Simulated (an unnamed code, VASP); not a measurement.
## Cross-check of SmS between VASP and the unnamed code

One calculation is typed for both programs; each brings its own data sets and cutoff. How far apart do they land?

Calculated with the unnamed code; plane waves, with VASP 6.6.1 beside it; single point at PBEsol, DFT+U, band structure at LDA and band structure at r2SCAN.

In doubt: a part-filled 4f shell, where there is one, can sit in one of many states, so energies may not be the lowest and differences between runs may mislead; derivatives with an open 4f shell can jump between states, which bears on forces and vibrations.

### Step 1. The starting structure

Symmetry: Fm-3m, No. 225, cubic system. Conventional cell: a = 5.662 Å, b = 5.662 Å, c = 5.662 Å, α = 90.00°, β = 90.00°, γ = 90.00°. Sm has 6 S at 2.83 Å nearest. Nearest to S lie 6 Sm at 2.83 Å. Farther neighbours and most contacts between anions are not listed.

### Step 2. VASP: single point, PBEsol, DFT+U

A single point gives forces, pressure and levels at one fixed geometry, so differences don't come from the geometry; what else differs is listed under the comparison.

Lines of VASP's logs that name or quote its potential files are left out.

File INCAR:

```
SYSTEM = SmS
PREC = Accurate
ENCUT = 450
EDIFF = 1E-06
NELM = 150
ISMEAR = -1
SIGMA = 0.05
LREAL = .FALSE.
ALGO = Normal
GGA = PS
NBANDS = 30
ISPIN = 2
MAGMOM = 5 -5 0 0
LDAU = .TRUE.
LDAUTYPE = 2
LDAUL = 3 -1
LDAUU = 6 0
LDAUJ = 0 0
LDAUPRINT = 1
LASPH = .TRUE.
LMAXMIX = 6
AMIX = 0.2
BMIX = 1E-04
AMIX_MAG = 0.8
BMIX_MAG = 1E-04
LORBIT = 11
LWAVE = .FALSE.
LCHARG = .FALSE.
KPAR = 8
ISIF = 2
```

File POSCAR:

```
SmS
1.0
    0.0000000000      2.8310008525      2.8310008525
    2.8310008525      0.0000000000      2.8310008525
    5.6620017050      5.6620017050      0.0000000000
Sm S
2 2
Direct
    0.5000000000      0.5000000000      0.2500000000
    0.5000000000      0.5000000000      0.7500000000
    0.0000000000      0.0000000000      0.0000000000
    0.0000000000      0.0000000000      0.5000000000
```

File KPOINTS:

```
Automatic mesh
0
Gamma
7 7 7
0 0 0
```

PAW data sets: Sm and S (PBE family, release 64).

The run is started by

```sh
$ mpirun -np 8 vasp_std
```

Numbers of over 12 decimals in the logs are rounded to 6 here.

The program printed:

```text
[banner, memory and clock lines left out]
running    8 mpi-ranks, on    1 nodes
 distrk:  each k-point on    1 cores,    8 groups
 distr:  one band on    1 cores,    1 groups

 POSCAR found type information on POSCAR SmS
 POSCAR found :  2 types and       4 ions
|                                                                             |
|           W    W    AA    RRRRR   N    N  II  N    N   GGGG   !!!           |
|           W    W   A  A   R    R  NN   N  II  NN   N  G    G  !!!           |
|           W    W  A    A  R    R  N N  N  II  N N  N  G       !!!           |
|           W WW W  AAAAAA  RRRRR   N  N N  II  N  N N  G  GGG   !            |
|           WW  WW  A    A  R   R   N   NN  II  N   NN  G    G                |
|           W    W  A    A  R    R  N    N  II  N    N   GGGG   !!!           |
|                                                                             |
|     For optimal performance we recommend to set                             |
|       NCORE = 2 up to number-of-cores-per-socket                            |
|     NCORE specifies how many cores store one orbital (NPAR=cpu/NCORE).      |
|     This setting can greatly improve the performance of VASP for DFT.       |
|     The default, NCORE=1 might be grossly inefficient on modern             |
|     multi-core architectures or massively parallel machines. Do your        |
|     Unfortunately you need to use the default for GW and RPA                |
|     calculations (for HF NCORE is supported but not extensively tested      |
|     yet).                                                                   |
|                                                                             |

|                                                                             |
|               ----> ADVICE to this user running VASP <----                  |
|                                                                             |
|     You enforced a specific xc type in the INCAR file but a different       |
|     [... a line on the potential file left out ...]
|     I HOPE YOU KNOW WHAT YOU ARE DOING!                                     |
|                                                                             |

 LDA part: xc-table for (Slater+PW92), standard interpolation
 POSCAR, INCAR and KPOINTS ok, starting setup
 FFT: planning ... GRIDC
 FFT: planning ... GRID_SOFT
 FFT: planning ... GRID
 WAVECAR not read
 entering main loop
       N       E                     dE             d eps       ncg     rms          rms(c)
DAV:   1     0.370776321501E+03    0.37078E+03   -0.14331E+04  6944   0.501E+03
DAV:   2     0.681128805472E+02   -0.30266E+03   -0.27600E+03  7798   0.454E+02
DAV:   3    -0.817070769784E+01   -0.76284E+02   -0.74448E+02  9228   0.305E+02
DAV:   4    -0.179843796032E+02   -0.98137E+01   -0.97240E+01 10250   0.892E+01
DAV:   5    -0.196396985644E+02   -0.16553E+01   -0.16448E+01 10476   0.306E+01    0.487E+01
DAV:   6    -0.306349776585E+02   -0.10995E+02   -0.31023E+01  9280   0.807E+01    0.490E+01
DAV:   7    -0.309426811695E+02   -0.30770E+00   -0.33845E+00 10152   0.368E+01    0.319E+01
DAV:   8    -0.318383477831E+02   -0.89567E+00   -0.10061E+01  9056   0.606E+01    0.251E+01
DAV:   9    -0.326221803838E+02   -0.78383E+00   -0.11200E+00 10376   0.220E+01    0.176E+01
DAV:  10    -0.328265403572E+02   -0.20436E+00   -0.30052E+00  9206   0.571E+01    0.888E+00
DAV:  11    -0.332700884932E+02   -0.44355E+00   -0.13247E+00 10512   0.476E+01    0.130E+01
DAV:  12    -0.333105138106E+02   -0.40425E-01   -0.53473E-01  9858   0.545E+00    0.991E+00
DAV:  13    -0.333531480731E+02   -0.42634E-01   -0.96635E-02  9412   0.135E+01    0.843E+00
DAV:  14    -0.334122253464E+02   -0.59077E-01   -0.16236E-01 10108   0.175E+01    0.491E+00
[...]
DAV:  32    -0.334114997260E+02   -0.76394E-04   -0.50013E-04  9950   0.587E-01    0.148E+00
DAV:  33    -0.334115056178E+02   -0.58919E-05   -0.65070E-05  9482   0.151E-01    0.129E+00
DAV:  34    -0.334114783127E+02    0.27305E-04   -0.65653E-05  8540   0.786E-02    0.876E-01
DAV:  35    -0.334114622662E+02    0.16047E-04   -0.19264E-05  6718   0.128E-01    0.620E-01
DAV:  36    -0.334114498034E+02    0.12463E-04   -0.37968E-05  8444   0.413E-01    0.263E-01
DAV:  37    -0.334114506112E+02   -0.80774E-06   -0.17389E-05  8750   0.470E-02    0.225E-01
DAV:  38    -0.334114495682E+02    0.10429E-05   -0.67897E-07  4116   0.350E-02    0.222E-01
DAV:  39    -0.334114498168E+02   -0.24851E-06   -0.60319E-07  4038   0.268E-02
   1 F= -.33411450E+02 E0= -.33380568E+02  d E =-.617633E-01  mag=     0.0000
```

From OUTCAR (step 2):

```text
ion  position               nearest neighbor table
   1  0.500  0.500  0.250-   3 2.83   3 2.83   4 2.83   3 2.83   4 2.83   4 2.83
   2  0.500  0.500  0.750-   4 2.83   3 2.83   4 2.83   3 2.83   4 2.83   3 2.83
   3  0.000  0.000  0.000-   2 2.83   1 2.83   2 2.83   1 2.83   2 2.83   1 2.83
   4  0.000  0.000  0.500-   1 2.83   1 2.83   2 2.83   1 2.83   2 2.83   2 2.83

  LATTYP: Found a trigonal (rhomboedric) cell.
 ALAT       =     6.9345075500
 COS(alpha) =     0.8333333333

 Subroutine GETGRP returns: Found 12 space group operations
 (whereof 12 operations were pure point group operations)

The static configuration has the point symmetry D_3d.

 Found     44 irreducible k-points:

   k-points           NKPTS =     44   k-points in BZ     NKDIM =     44   number of bands    NBANDS=     30

   dimension x,y,z NGX =    28 NGY =   28 NGZ =   56
   dimension x,y,z NGXF=    56 NGYF=   56 NGZF=  112

   ENCUT  =  450.0 eV  33.07 Ry    5.75 a.u.   6.92  6.92 13.85*2*pi/ulx,y,z

   NELECT =      44.0000    total number of electrons

 k-points in reciprocal lattice and weights: Automatic mesh
   0.00000000  0.00000000  0.00000000       0.003
   0.14285714  0.00000000  0.00000000       0.017
   0.28571429  0.00000000  0.00000000       0.017
   0.42857143  0.00000000  0.00000000       0.017
   0.14285714  0.14285714  0.00000000       0.017
   0.28571429  0.14285714  0.00000000       0.035
   0.42857143  0.14285714  0.00000000       0.035
  -0.42857143  0.14285714  0.00000000       0.035
  -0.28571429  0.14285714  0.00000000       0.035
[...]
0.00000000  0.00000000  0.42857143       0.006
   0.42857143  0.00000000  0.42857143       0.017

atom =   1  type =  1  l = 3

 onsite density matrix

spin component  1

  0.6550 -0.0005 -0.2285  0.1300  0.1022  0.1018 -0.2645
 -0.0005  0.9847 -0.0004 -0.0006 -0.0004  0.0000  0.0005
 -0.2285 -0.0004  0.7730  0.2470 -0.0273  0.0575 -0.1022
  0.1300 -0.0006  0.2470  0.4781  0.2470 -0.0000 -0.1300
  0.1022 -0.0004 -0.0273  0.2470  0.7730 -0.0575  0.2285
  0.1018  0.0000  0.0575 -0.0000 -0.0575  0.9500  0.1018
 -0.2645  0.0005 -0.1022 -0.1300  0.2285  0.1018  0.6550

spin component  2

  0.0045 -0.0001  0.0019 -0.0000 -0.0001 -0.0000 -0.0002
 -0.0001  0.0011 -0.0001 -0.0002 -0.0001  0.0000  0.0001
  0.0019 -0.0001  0.0036  0.0001  0.0000  0.0002  0.0001
 -0.0000 -0.0002  0.0001  0.0060  0.0001 -0.0000  0.0000
 -0.0001 -0.0001  0.0000  0.0001  0.0036 -0.0002 -0.0019
 -0.0000  0.0000  0.0002 -0.0000 -0.0002  0.0021 -0.0000
 -0.0002  0.0001  0.0001  0.0000 -0.0019 -0.0000  0.0045

 occupancies and eigenvectors

  o =  0.0011  v =  0.0000  0.0000  0.0000  0.0000  0.0000  0.0000  0.0000  0.0266  0.9983  0.0206  0.0336  0.0206  0.0000 -0.0266      0.0000  0.0000  0.0000  0.0000  0.0000  0.0000  0.0000  0.0000  0.0000  0.0000  0.0000  0.0000  0.0000  0.0000
  o =  0.0018  v =  0.0000  0.0000  0.0000  0.0000  0.0000  0.0000  0.0000 -0.3536  0.0000  0.4564  0.0000 -0.4564 -0.5774 -0.3536      0.0000  0.0000  0.0000  0.0000  0.0000  0.0000  0.0000  0.0000  0.0000  0.0000  0.0000  0.0000  0.0000  0.0000
  o =  0.0023  v =  0.0000  0.0000  0.0000  0.0000  0.0000  0.0000  0.0000  0.0594 -0.0000 -0.0097 -0.0186  0.5263 -0.7272  0.4361      0.0000  0.0000  0.0000  0.0000  0.0000  0.0000  0.0000  0.0000  0.0000  0.0000  0.0000  0.0000  0.0000  0.0000
[...]
o =  0.0060  v =  0.4557 -0.0582  0.3530  0.5764  0.3530  0.0000 -0.4557  0.0000  0.0000  0.0000  0.0000  0.0000  0.0000  0.0000      0.0000  0.0000  0.0000  0.0000  0.0000  0.0000  0.0000  0.0000  0.0000  0.0000  0.0000  0.0000  0.0000  0.0000
  o =  0.1714  v =  0.0000  0.0000  0.0000  0.0000  0.0000  0.0000  0.0000  0.6366  0.0000  0.4506 -0.2789 -0.1793 -0.1943  0.4939      0.0000  0.0000  0.0000  0.0000  0.0000  0.0000  0.0000  0.0000  0.0000  0.0000  0.0000  0.0000  0.0000  0.0000
  o =  0.1714  v =  0.0000  0.0000  0.0000  0.0000  0.0000  0.0000  0.0000 -0.0245  0.0000  0.2403 -0.7387  0.4781  0.0734 -0.4024      0.0000  0.0000  0.0000  0.0000  0.0000  0.0000  0.0000  0.0000  0.0000  0.0000  0.0000  0.0000  0.0000  0.0000
  o =  0.9836  v =  0.0000  0.0000  0.0000  0.0000  0.0000  0.0000  0.0000  0.3536  0.0000 -0.4564 -0.0000  0.4564  0.5774  0.3536      0.0000  0.0000  0.0000  0.0000  0.0000  0.0000  0.0000  0.0000  0.0000  0.0000  0.0000  0.0000  0.0000  0.0000
  o =  0.9841  v =  0.0000  0.0000  0.0000  0.0000  0.0000  0.0000  0.0000 -0.2201 -0.8761 -0.1705 -0.2784 -0.1705 -0.0000  0.2201      0.0000  0.0000  0.0000  0.0000  0.0000  0.0000  0.0000  0.0000  0.0000  0.0000  0.0000  0.0000  0.0000  0.0000
  o =  0.9859  v =  0.0000  0.0000  0.0000  0.0000  0.0000  0.0000  0.0000  0.2958  0.0000 -0.5805 -0.0850  0.1901 -0.7205 -0.1141      0.0000  0.0000  0.0000  0.0000  0.0000  0.0000  0.0000  0.0000  0.0000  0.0000  0.0000  0.0000  0.0000  0.0000
  o =  0.9859  v =  0.0000  0.0000  0.0000  0.0000  0.0000  0.0000  0.0000  0.4162  0.0000 -0.2624 -0.1895 -0.6081  0.3232 -0.4978      0.0000  0.0000  0.0000  0.0000  0.0000  0.0000  0.0000  0.0000  0.0000  0.0000  0.0000  0.0000  0.0000  0.0000
  o =  0.9867  v =  0.0000  0.0000  0.0000  0.0000  0.0000  0.0000  0.0000  0.3999 -0.4821  0.3097  0.5058  0.3097 -0.0000 -0.3999      0.0000  0.0000  0.0000  0.0000  0.0000  0.0000  0.0000  0.0000  0.0000  0.0000  0.0000  0.0000  0.0000  0.0000

 average (electrostatic) potential at core
       1 -39.9758       2 -39.9758       3 -86.7511       4 -86.7511

 E-fermi :   5.7452

 spin component 1
 k-point     1 :       0.0000    0.0000    0.0000
  band No.  band energies     occupation
    ...
     17       1.2755      1.00000
     18       1.4132      1.00000
     19       2.6669      1.00000
     20       2.6669      1.00000
     21       3.0588      1.00000
     22       6.1563      0.00027
     23       6.1565      0.00027
     24       6.1665      0.00022
     25       6.2070      0.00010
     26       6.2070      0.00010
    ...

 k-point     2 :       0.1429    0.0000    0.0000
  band No.  band energies     occupation
    ...
     17       1.2723      1.00000
     18       1.4805      1.00000
     19       1.8823      1.00000
     20       2.2328      1.00000
     21       2.5398      1.00000
     22       5.8867      0.05582
     23       6.0065      0.00536
     24       6.4337      0.00000
     25       6.5821      0.00000
     26       6.6591      0.00000
    ...

 k-point     3 :       0.2857    0.0000    0.0000
  band No.  band energies     occupation
    ...
     18       1.5117      1.00000
     19       1.5173      1.00000
     20       1.8106      1.00000
     21       1.8912      1.00000
     22       5.4450      0.99754
     23       5.8158      0.19604
     24       5.9771      0.00960
     25       6.9991      0.00000
     26       7.6624      0.00000
     27       7.6888      0.00000
    ...

 k-point     4 :       0.4286    0.0000    0.0000
  band No.  band energies     occupation
    ...
     18       1.3822      1.00000
     19       1.4121      1.00000
     20       2.3472      1.00000
     21       2.3601      1.00000
     22       4.2352      1.00000
     23       5.8363      0.13932
     24       6.0130      0.00470
     25       7.9741      0.00000
     26       8.6514      0.00000
     27       8.9914      0.00000
    ...

 k-point     5 :       0.1429    0.1429    0.0000
  band No.  band energies     occupation
    ...
     18       1.4432      1.00000
     19       1.5384      1.00000
     20       2.4706      1.00000
     21       2.7250      1.00000
     22       5.6106      0.93662
     23       5.9598      0.01352
     24       6.0519      0.00217
     25       7.1137      0.00000
     26       7.1794      0.00000
     27       7.3818      0.00000
    ...

 k-point     6 :       0.2857    0.1429    0.0000
  band No.  band energies     occupation
    ...
     18       1.5195      1.00000
     19       1.7840      1.00000
     20       1.8895      1.00000
     21       2.2552      1.00000
     22       5.5131      0.99047
     23       5.8105      0.21334
     24       6.1507      0.00030
     25       6.3697      0.00000
     26       8.0102      0.00000
     27       8.0322      0.00000
    ...

  Total        0.0641028      0.0641028      0.0641028      0.2036391     -0.2036391     -0.2036391
  in kB        1.1316388      1.1316388      1.1316388      3.5949416     -3.5949416     -3.5949416
  external PRESSURE =       1.1316388 kB  Pullay stress =       0.0000000 kB

  energy-cutoff  :      450.00
  volume of cell :       90.76
      direct lattice vectors                 reciprocal lattice vectors
     0.000000000  2.831000852  2.831000852    -0.176615984  0.176615984  0.176615984
     2.831000852  0.000000000  2.831000852     0.176615984 -0.176615984  0.176615984
     5.662001705  5.662001705  0.000000000     0.088307992  0.088307992 -0.088307992

 POSITION                                       TOTAL-FORCE (eV/Angst)
 -----------------------------------------------------------------------------------
      2.83100      2.83100      2.83100        -0.000000     -0.000000     -0.000000
      5.66200      5.66200      2.83100         0.000000      0.000000      0.000000
      0.00000      0.00000      0.00000        -0.000000      0.000000     -0.000000
      2.83100      2.83100      0.00000        -0.000000     -0.000000     -0.000000
 -----------------------------------------------------------------------------------
    total drift:                                0.000000      0.000000      0.000000

  FREE ENERGIE OF THE ION-ELECTRON SYSTEM (eV)
  ---------------------------------------------------
  free  energy   TOTEN  =       -33.4114498168 eV

  energy  without entropy=      -33.3496865214  energy(sigma->0) =      -33.38056817

 total charge
# of ion       s       p       d       f       tot
--------------------------------------------------
    1        2.018   5.636   0.565   5.286  13.505
    2        2.018   5.636   0.565   5.286  13.505
    3        1.313   2.439   0.000   0.000   3.752
    4        1.313   2.439   0.000   0.000   3.752
--------------------------------------------------
tot          6.662  16.149   1.130  10.572  34.514

 magnetization (x)
# of ion       s       p       d       f       tot
--------------------------------------------------
    1       -0.013  -0.080   0.106   5.237   5.250
    2        0.013   0.080  -0.106  -5.237  -5.250
    3        0.000   0.000   0.000   0.000   0.000
    4        0.000   0.000   0.000   0.000   0.000
--------------------------------------------------
tot          0.000   0.000   0.000   0.000   0.000

[... 1 further part left out ...]
```

The magnetic state follows from one typed start and may not be the lowest. The k-mesh is coarse for a metal. DFT+U on an f shell has many metastable occupations, and no search among them was made. The PAW data sets were made with PBE, which is usual practice but a small mismatch for other functionals.

(Part 1 of 3 ends here.)

[Lines on the potential files, build, host, timing and source positions are cut from VASP's logs without a mark.]

[Logs are printed without paths, hosts, clocks, repeated set-up lines and the standing remarks that a program may print on its own settings, such as how far it seeks lower states.]

[Hosts, paths, dates, database ids (printed as entryN), source tags and the programs' standing remarks are cut or masked in the printed files.]
